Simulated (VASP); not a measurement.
# ScGa3 (Pm-3m) in VASP: notebook

ScGa3 is run at these levels: PBEsol; tasks: single point.

Everything below comes from runs of VASP 6.6.1. Logs are shortened: lines on timing, memory, paths and dates and some standing lists are left out, and cuts for length are marked.

## 1. The cell of the first run

It takes space group Pm-3m (No. 221, cubic). Conventional cell: a = 4.044 Å, b = 4.044 Å, c = 4.044 Å, α = 90.00°, β = 90.00°, γ = 90.00°. Within 3.8 Å of Sc (site symmetry m-3m) lie 12 Ga at 2.86 Å. Within 3.8 Å of Ga (site symmetry 4/mmm) lie 4 Sc at 2.86 Å and 8 Ga at 2.86 Å.

## 2. Single point, PBEsol

The input, INCAR:

```
SYSTEM = ScGa3
PREC = Accurate
ENCUT = 500
EDIFF = 1E-6
ISMEAR = -1
SIGMA = 0.05
LREAL = .FALSE.
LASPH = .TRUE.
NELM = 120
ALGO = Normal
ISIF = 2
LWAVE = .FALSE.
LCHARG = .TRUE.
GGA = PS
LELF = .TRUE.
LVHAR = .TRUE.
NBANDS = 33
GGA_COMPAT = .FALSE.
```

The input, KPOINTS:

```
Automatic mesh
0
G
  4 4 4
  0 0 0
```

The input, POSCAR:

```
ScGa3
1.0
    4.0436405746      0.0000000000      0.0000000000
    0.0000000000      4.0436405746      0.0000000000
    0.0000000000      0.0000000000      4.0436405746
Sc Ga
1 3
Direct
    0.0000000000      0.0000000000      0.0000000000
    0.0000000000      0.5000000000      0.5000000000
    0.5000000000      0.0000000000      0.5000000000
    0.5000000000      0.5000000000      0.0000000000
```

Potentials or basis: VASP PAW PBE potentials, release 64 (Sc_sv, Ga_d).

Launch:

```console
$ cat potpaw_PBE.64/Sc_sv/POTCAR potpaw_PBE.64/Ga_d/POTCAR > POTCAR
$ mpirun -np 1 vasp_std > vasp.out
```

OUTCAR:

```text
SYSTEM = ScGa3
   PREC = Accurate
   ENCUT = 500
   EDIFF = 1E-6
   ISMEAR = -1
   LREAL = .FALSE.
   LASPH = .TRUE.
   NELM = 120
   ISIF = 2
   GGA = PS

 ion  position               nearest neighbor table
   1  0.000  0.000  0.000-   2 2.86   3 2.86   4 2.86   2 2.86   3 2.86   2 2.86   4 2.86   2 2.86
                             3 2.86   4 2.86   3 2.86   4 2.86
   2  0.000  0.500  0.500-   1 2.86   3 2.86   4 2.86   1 2.86   4 2.86   1 2.86   3 2.86   1 2.86
                             3 2.86   4 2.86   4 2.86   3 2.86
   3  0.500  0.000  0.500-   1 2.86   2 2.86   4 2.86   1 2.86   4 2.86   2 2.86   4 2.86   4 2.86
                             1 2.86   2 2.86   1 2.86   2 2.86
   4  0.500  0.500  0.000-   1 2.86   2 2.86   3 2.86   2 2.86   3 2.86   1 2.86   3 2.86   3 2.86
                             1 2.86   2 2.86   2 2.86   1 2.86

  LATTYP: Found a simple cubic cell.
 ALAT       =     4.0436405746

  Lattice vectors:

 A1 = (   4.0436405746,   0.0000000000,   0.0000000000)
 A2 = (   0.0000000000,   4.0436405746,   0.0000000000)
 A3 = (   0.0000000000,   0.0000000000,   4.0436405746)

Analysis of symmetry for initial positions (statically):
=====================================================================
 Subroutine PRICEL returns:
 Original cell was already a primitive cell.

 Routine SETGRP: Setting up the symmetry group for a
 simple cubic supercell.

 Subroutine GETGRP returns: Found 48 space group operations
 (whereof 48 operations were pure point group operations)
 out of a pool of 48 trial point group operations.

The static configuration has the point symmetry O_h .

Analysis of symmetry for dynamics (positions and initial velocities):
=====================================================================
 Subroutine PRICEL returns:
 Original cell was already a primitive cell.

 Routine SETGRP: Setting up the symmetry group for a
 simple cubic supercell.

 Subroutine GETGRP returns: Found 48 space group operations
 (whereof 48 operations were pure point group operations)
 out of a pool of 48 trial point group operations.

The dynamic configuration has the point symmetry O_h .

 Subroutine INISYM returns: Found 48 space group operations
 (whereof 48 operations are pure point group operations),
 and found     1 'primitive' translations

----------------------------------------------------------------------------------------

                                     Primitive cell

  volume of cell :      66.1177

  direct lattice vectors                    reciprocal lattice vectors
     4.043640575  0.000000000  0.000000000     0.247301901  0.000000000  0.000000000
     0.000000000  4.043640575  0.000000000     0.000000000  0.247301901  0.000000000
     0.000000000  0.000000000  4.043640575     0.000000000  0.000000000  0.247301901

  length of vectors
     4.043640575  4.043640575  4.043640575     0.247301901  0.247301901  0.247301901

  position of ions in fractional coordinates (direct lattice)
     0.000000000  0.000000000  0.000000000
     0.000000000  0.500000000  0.500000000
     0.500000000  0.000000000  0.500000000
     0.500000000  0.500000000  0.000000000

  ion indices of the primitive-cell ions
   primitive index   ion index
                 1           1
                 2           2
                 3           3
                 4           4

----------------------------------------------------------------------------------------

 KPOINTS: Automatic mesh

Automatic generation of k-mesh.
 Grid dimensions read from file:
 generate k-points for:    4    4    4

 Generating k-lattice:

  Cartesian coordinates                     Fractional coordinates (reciprocal lattice)
     0.061825475  0.000000000  0.000000000     0.250000000  0.000000000  0.000000000
     0.000000000  0.061825475  0.000000000     0.000000000  0.250000000  0.000000000
     0.000000000  0.000000000  0.061825475     0.000000000  0.000000000  0.250000000

  Length of vectors
     0.061825475  0.061825475  0.061825475

  Shift w.r.t. Gamma in fractional coordinates (k-lattice)
     0.000000000  0.000000000  0.000000000

 Subroutine IBZKPT returns following result:
 ===========================================

 Found     10 irreducible k-points:

 Following reciprocal coordinates:
            Coordinates               Weight
  0.000000  0.000000  0.000000      1.000000
  0.250000  0.000000  0.000000      6.000000
  0.500000  0.000000  0.000000      3.000000
  0.250000  0.250000  0.000000     12.000000
  0.500000  0.250000  0.000000     12.000000
  0.500000  0.500000  0.000000      3.000000
  0.250000  0.250000  0.250000      8.000000
  0.500000  0.250000  0.250000     12.000000
  0.500000  0.500000  0.250000      6.000000
  0.500000  0.500000  0.500000      1.000000
   k-points           NKPTS =     10   k-points in BZ     NKDIM =     10   number of bands    NBANDS=     33
   number of dos      NEDOS =    301   number of ions     NIONS =      4
   total plane-waves  NPLWV =  27000
   dimension x,y,z NGX =    30 NGY =   30 NGZ =   30
   dimension x,y,z NGXF=    60 NGYF=   60 NGZF=   60
   ions per type =               1   3
   NGX,Y,Z   is equivalent  to a cutoff of  12.33, 12.33, 12.33 a.u.
   NGXF,Y,Z  is equivalent  to a cutoff of  24.67, 24.67, 24.67 a.u.
 SYSTEM =  ScGa3
   PREC   = accura    normal or accurate (medium, high low for compatibility)
   ISTART =      0    job   : 0-new  1-cont  2-samecut
   ICHARG =      2    charge: 1-file 2-atom 10-const
   ISPIN  =      1    spin polarized calculation?
   LNONCOLLINEAR =      F non collinear calculations
   LSORBIT =      F    spin-orbit coupling
   LASPH  =      T    aspherical Exc in radial PAW
   ENCUT  =  500.0 eV  36.75 Ry    6.06 a.u.   7.37  7.37  7.37*2*pi/ulx,y,z
   NELM   =    120;   NELMIN=  2; NELMDL= -5     # of ELM steps
   EDIFF  = 0.1E-05   stopping-criterion for ELM
   LREAL  =      F    real-space projection
   EDIFFG = 0.1E-04   stopping-criterion for IOM
   NSW    =      0    number of steps for IOM
   IBRION =     -1    ionic relax: 0-MD 1-quasi-New 2-CG
   NFREE  =      0    steps in history (QN), initial steepest desc. (CG)
   ISIF   =      2    stress and relaxation
   ISYM   =      2    0-nonsym 1-usesym 2-fastsym
   POTIM  = 0.5000    time-step for ionic-motion
   TEBEG  =    0.0;   TEEND  =   0.0 temperature during run
   PSTRESS=    0.0 pullay stress
   NELECT =      50.0000    total number of electrons
   NUPDOWN=      -1.0000    fix difference up-down
   EMIN   =  10.00;   EMAX   =-10.00  energy-range for DOS
   EFERMI =   0.00;   METHOD = LEGACY
   ISMEAR =    -1;   SIGMA  =   0.05  broadening in eV -4-tet -1-fermi 0-gaus
   EFERMI_NEDOS =   21; number of points for ismear=-14 and -15
   IALGO  =     38    algorithm
   IMIX   =      4    mixing-type and parameters
     AMIX     =   0.40;   BMIX     =  1.00
     AMIX_MAG =   1.60;   BMIX_MAG =  1.00
  volume/ion in A,a.u.               =      16.53       111.55
  Fermi-wavevector in a.u.,A,eV,Ry     =   1.491508  2.818542 30.267472  2.224596
  Thomas-Fermi vector in A             =   2.604154
   LORBIT       =      0    0 simple, 1 ext, 2 COOP (PROOUT), +10 PAW based schemes
   GGA     = PS    functional components
   LHFCALC =     F    Hartree Fock is set to
   AEXX    =    0.0000 exact exchange contribution
   IVDW    =     0    specifies the selected vdW correction
   LEPSILON=     F    determine dielectric tensor
   LRPA    =     F    only Hartree local field effects (RPA)
 non-spin polarized calculation
  energy-cutoff  :      500.00
  volume of cell :       66.12
 maximum number of plane-waves:      1743
 NGX is ok and might be reduce to    30
   NGX = 15   NGY = 15   NGZ = 15

 number of electron      50.0000056 magnetization

 Free energy of the ion-electron system (eV)
  ---------------------------------------------------
  ext. energy  EPLUGINS =         0.00000000
  ---------------------------------------------------
  free energy    TOTEN  =       -18.87368424 eV

  energy without entropy =      -18.85083172  energy(sigma->0) =      -18.86225798

 E-fermi :   6.6823     XC(G=0): -11.8183

 val. band max:        6.5820721480   @ k =   0.2500   0.0000   0.0000
 cond. band min:       6.7118419231   @ k =   0.5000   0.2500   0.0000
 fundamental gap:      0.1297697750
 Fermi energy:         6.6823316253

 k-point     1 :       0.0000    0.0000    0.0000
  band No.  band energies     occupation
      1     -42.4422      2.00000
      2     -21.2210      2.00000
      3     -21.2210      2.00000
      4     -21.2210      2.00000
      5      -8.4614      2.00000
      6      -8.4312      2.00000
[... 25 lines left out ...]
     32      11.7747      0.00000
     33      11.7747      0.00000

 k-point     2 :       0.2500    0.0000    0.0000
  band No.  band energies     occupation
      1     -42.4414      2.00000
      2     -21.2407      2.00000
      3     -21.2203      2.00000
      4     -21.2203      2.00000
      5      -8.4154      2.00000
      6      -8.4066      2.00000
[... 25 lines left out ...]
     32      11.8018      0.00000
     33      12.1104      0.00000

 k-point     3 :       0.5000    0.0000    0.0000
  band No.  band energies     occupation
      1     -42.4406      2.00000
      2     -21.2603      2.00000
      3     -21.2196      2.00000
      4     -21.2196      2.00000
      5      -8.3976      2.00000
      6      -8.3312      2.00000
[... 25 lines left out ...]
     32      10.7029      0.00000
     33      11.0302      0.00000

 k-point     4 :       0.2500    0.2500    0.0000
  band No.  band energies     occupation
      1     -42.4406      2.00000
      2     -21.2400      2.00000
      3     -21.2375      2.00000
      4     -21.2196      2.00000
      5      -8.3767      2.00000
      6      -8.3744      2.00000
[... 169 lines left out ...]
     32      12.3265      0.00000
     33      12.8468      0.00000

 k-point     9 :       0.5000    0.5000    0.2500
  band No.  band energies     occupation
      1     -42.4384      2.00000
      2     -21.2506      2.00000
      3     -21.2506      2.00000
      4     -21.2328      2.00000
      5      -8.3182      2.00000
      6      -8.3182      2.00000
[... 25 lines left out ...]
     32      11.0001      0.00000
     33      13.9231      0.00000

 k-point    10 :       0.5000    0.5000    0.5000
  band No.  band energies     occupation
      1     -42.4377      2.00000
      2     -21.2474      2.00000
      3     -21.2474      2.00000
      4     -21.2474      2.00000
      5      -8.3509      2.00000
      6      -8.3509      2.00000
[... 25 lines left out ...]
     32      10.4339      0.00000
     33      17.4654      0.00000

------------------------ aborting loop because EDIFF is reached ----------------------------------------

  FORCE on cell =-STRESS in cart. coord.  units (eV):
  Direction    XX          YY          ZZ          XY          YZ          ZX
  --------------------------------------------------------------------------------------
  -------------------------------------------------------------------------------------
  Total        0.8179486      0.8179486      0.8179486      0.0000000      0.0000000      0.0000000
  in kB       19.8206977     19.8206977     19.8206977      0.0000000      0.0000000      0.0000000
  external PRESSURE =      19.8206977 kB  Pullay stress =       0.0000000 kB

 VOLUME and BASIS-vectors are now :
 -----------------------------------------------------------------------------
  energy-cutoff  :      500.00
  volume of cell :       66.12
      direct lattice vectors                 reciprocal lattice vectors
     4.043640575  0.000000000  0.000000000     0.247301901  0.000000000  0.000000000
     0.000000000  4.043640575  0.000000000     0.000000000  0.247301901  0.000000000
     0.000000000  0.000000000  4.043640575     0.000000000  0.000000000  0.247301901

 POSITION                                       TOTAL-FORCE (eV/Angst)
 -----------------------------------------------------------------------------------
      0.00000      0.00000      0.00000         0.000000      0.000000      0.000000
      0.00000      2.02182      2.02182         0.000000      0.000000      0.000000
      2.02182      0.00000      2.02182         0.000000      0.000000      0.000000
      2.02182      2.02182      0.00000         0.000000      0.000000      0.000000
 -----------------------------------------------------------------------------------
    total drift:                                0.000000      0.000000     -0.000000

  FREE ENERGIE OF THE ION-ELECTRON SYSTEM (eV)
  ---------------------------------------------------
  free  energy   TOTEN  =       -18.8736842360 eV

  energy  without entropy=      -18.8508317152  energy(sigma->0) =      -18.86225798
```

Wall time 14 s (1 thread of Intel Xeon 6975P-C (Granite Rapids), shared host); peak memory 0.17 GiB.

What came out:

| Item | Value |
| --- | --- |
| Free energy | -18.8737 eV |
| Pressure | 2.0 GPa |
| Band gap on the k mesh | zero (band 25 reaches 6.71 eV, above the bottom of band 26 at 3.50 eV) |

Levels at points of the mesh, in eV from the Fermi level:
```csv
k point,band 23,band 24,band 25,band 26,band 27,band 28
"(0.00, 0.00, 0.00)",-2.05,-2.05,-2.05,1.69,1.69,1.69
"(0.50, 0.00, 0.00)",-1.79,-1.34,-1.10,1.49,1.49,1.79
"(0.50, 0.50, 0.00)",-4.54,-0.54,-0.54,1.37,2.03,2.25
"(0.50, 0.50, 0.50)",-4.72,-3.18,-3.18,-3.18,2.41,2.51
```

Caveat: the k points lie up to 0.39 Å⁻¹ apart; the PAW data sets were made with another functional, which shifts forces and pressure a little.

(Part 1 of 2 ends here.)
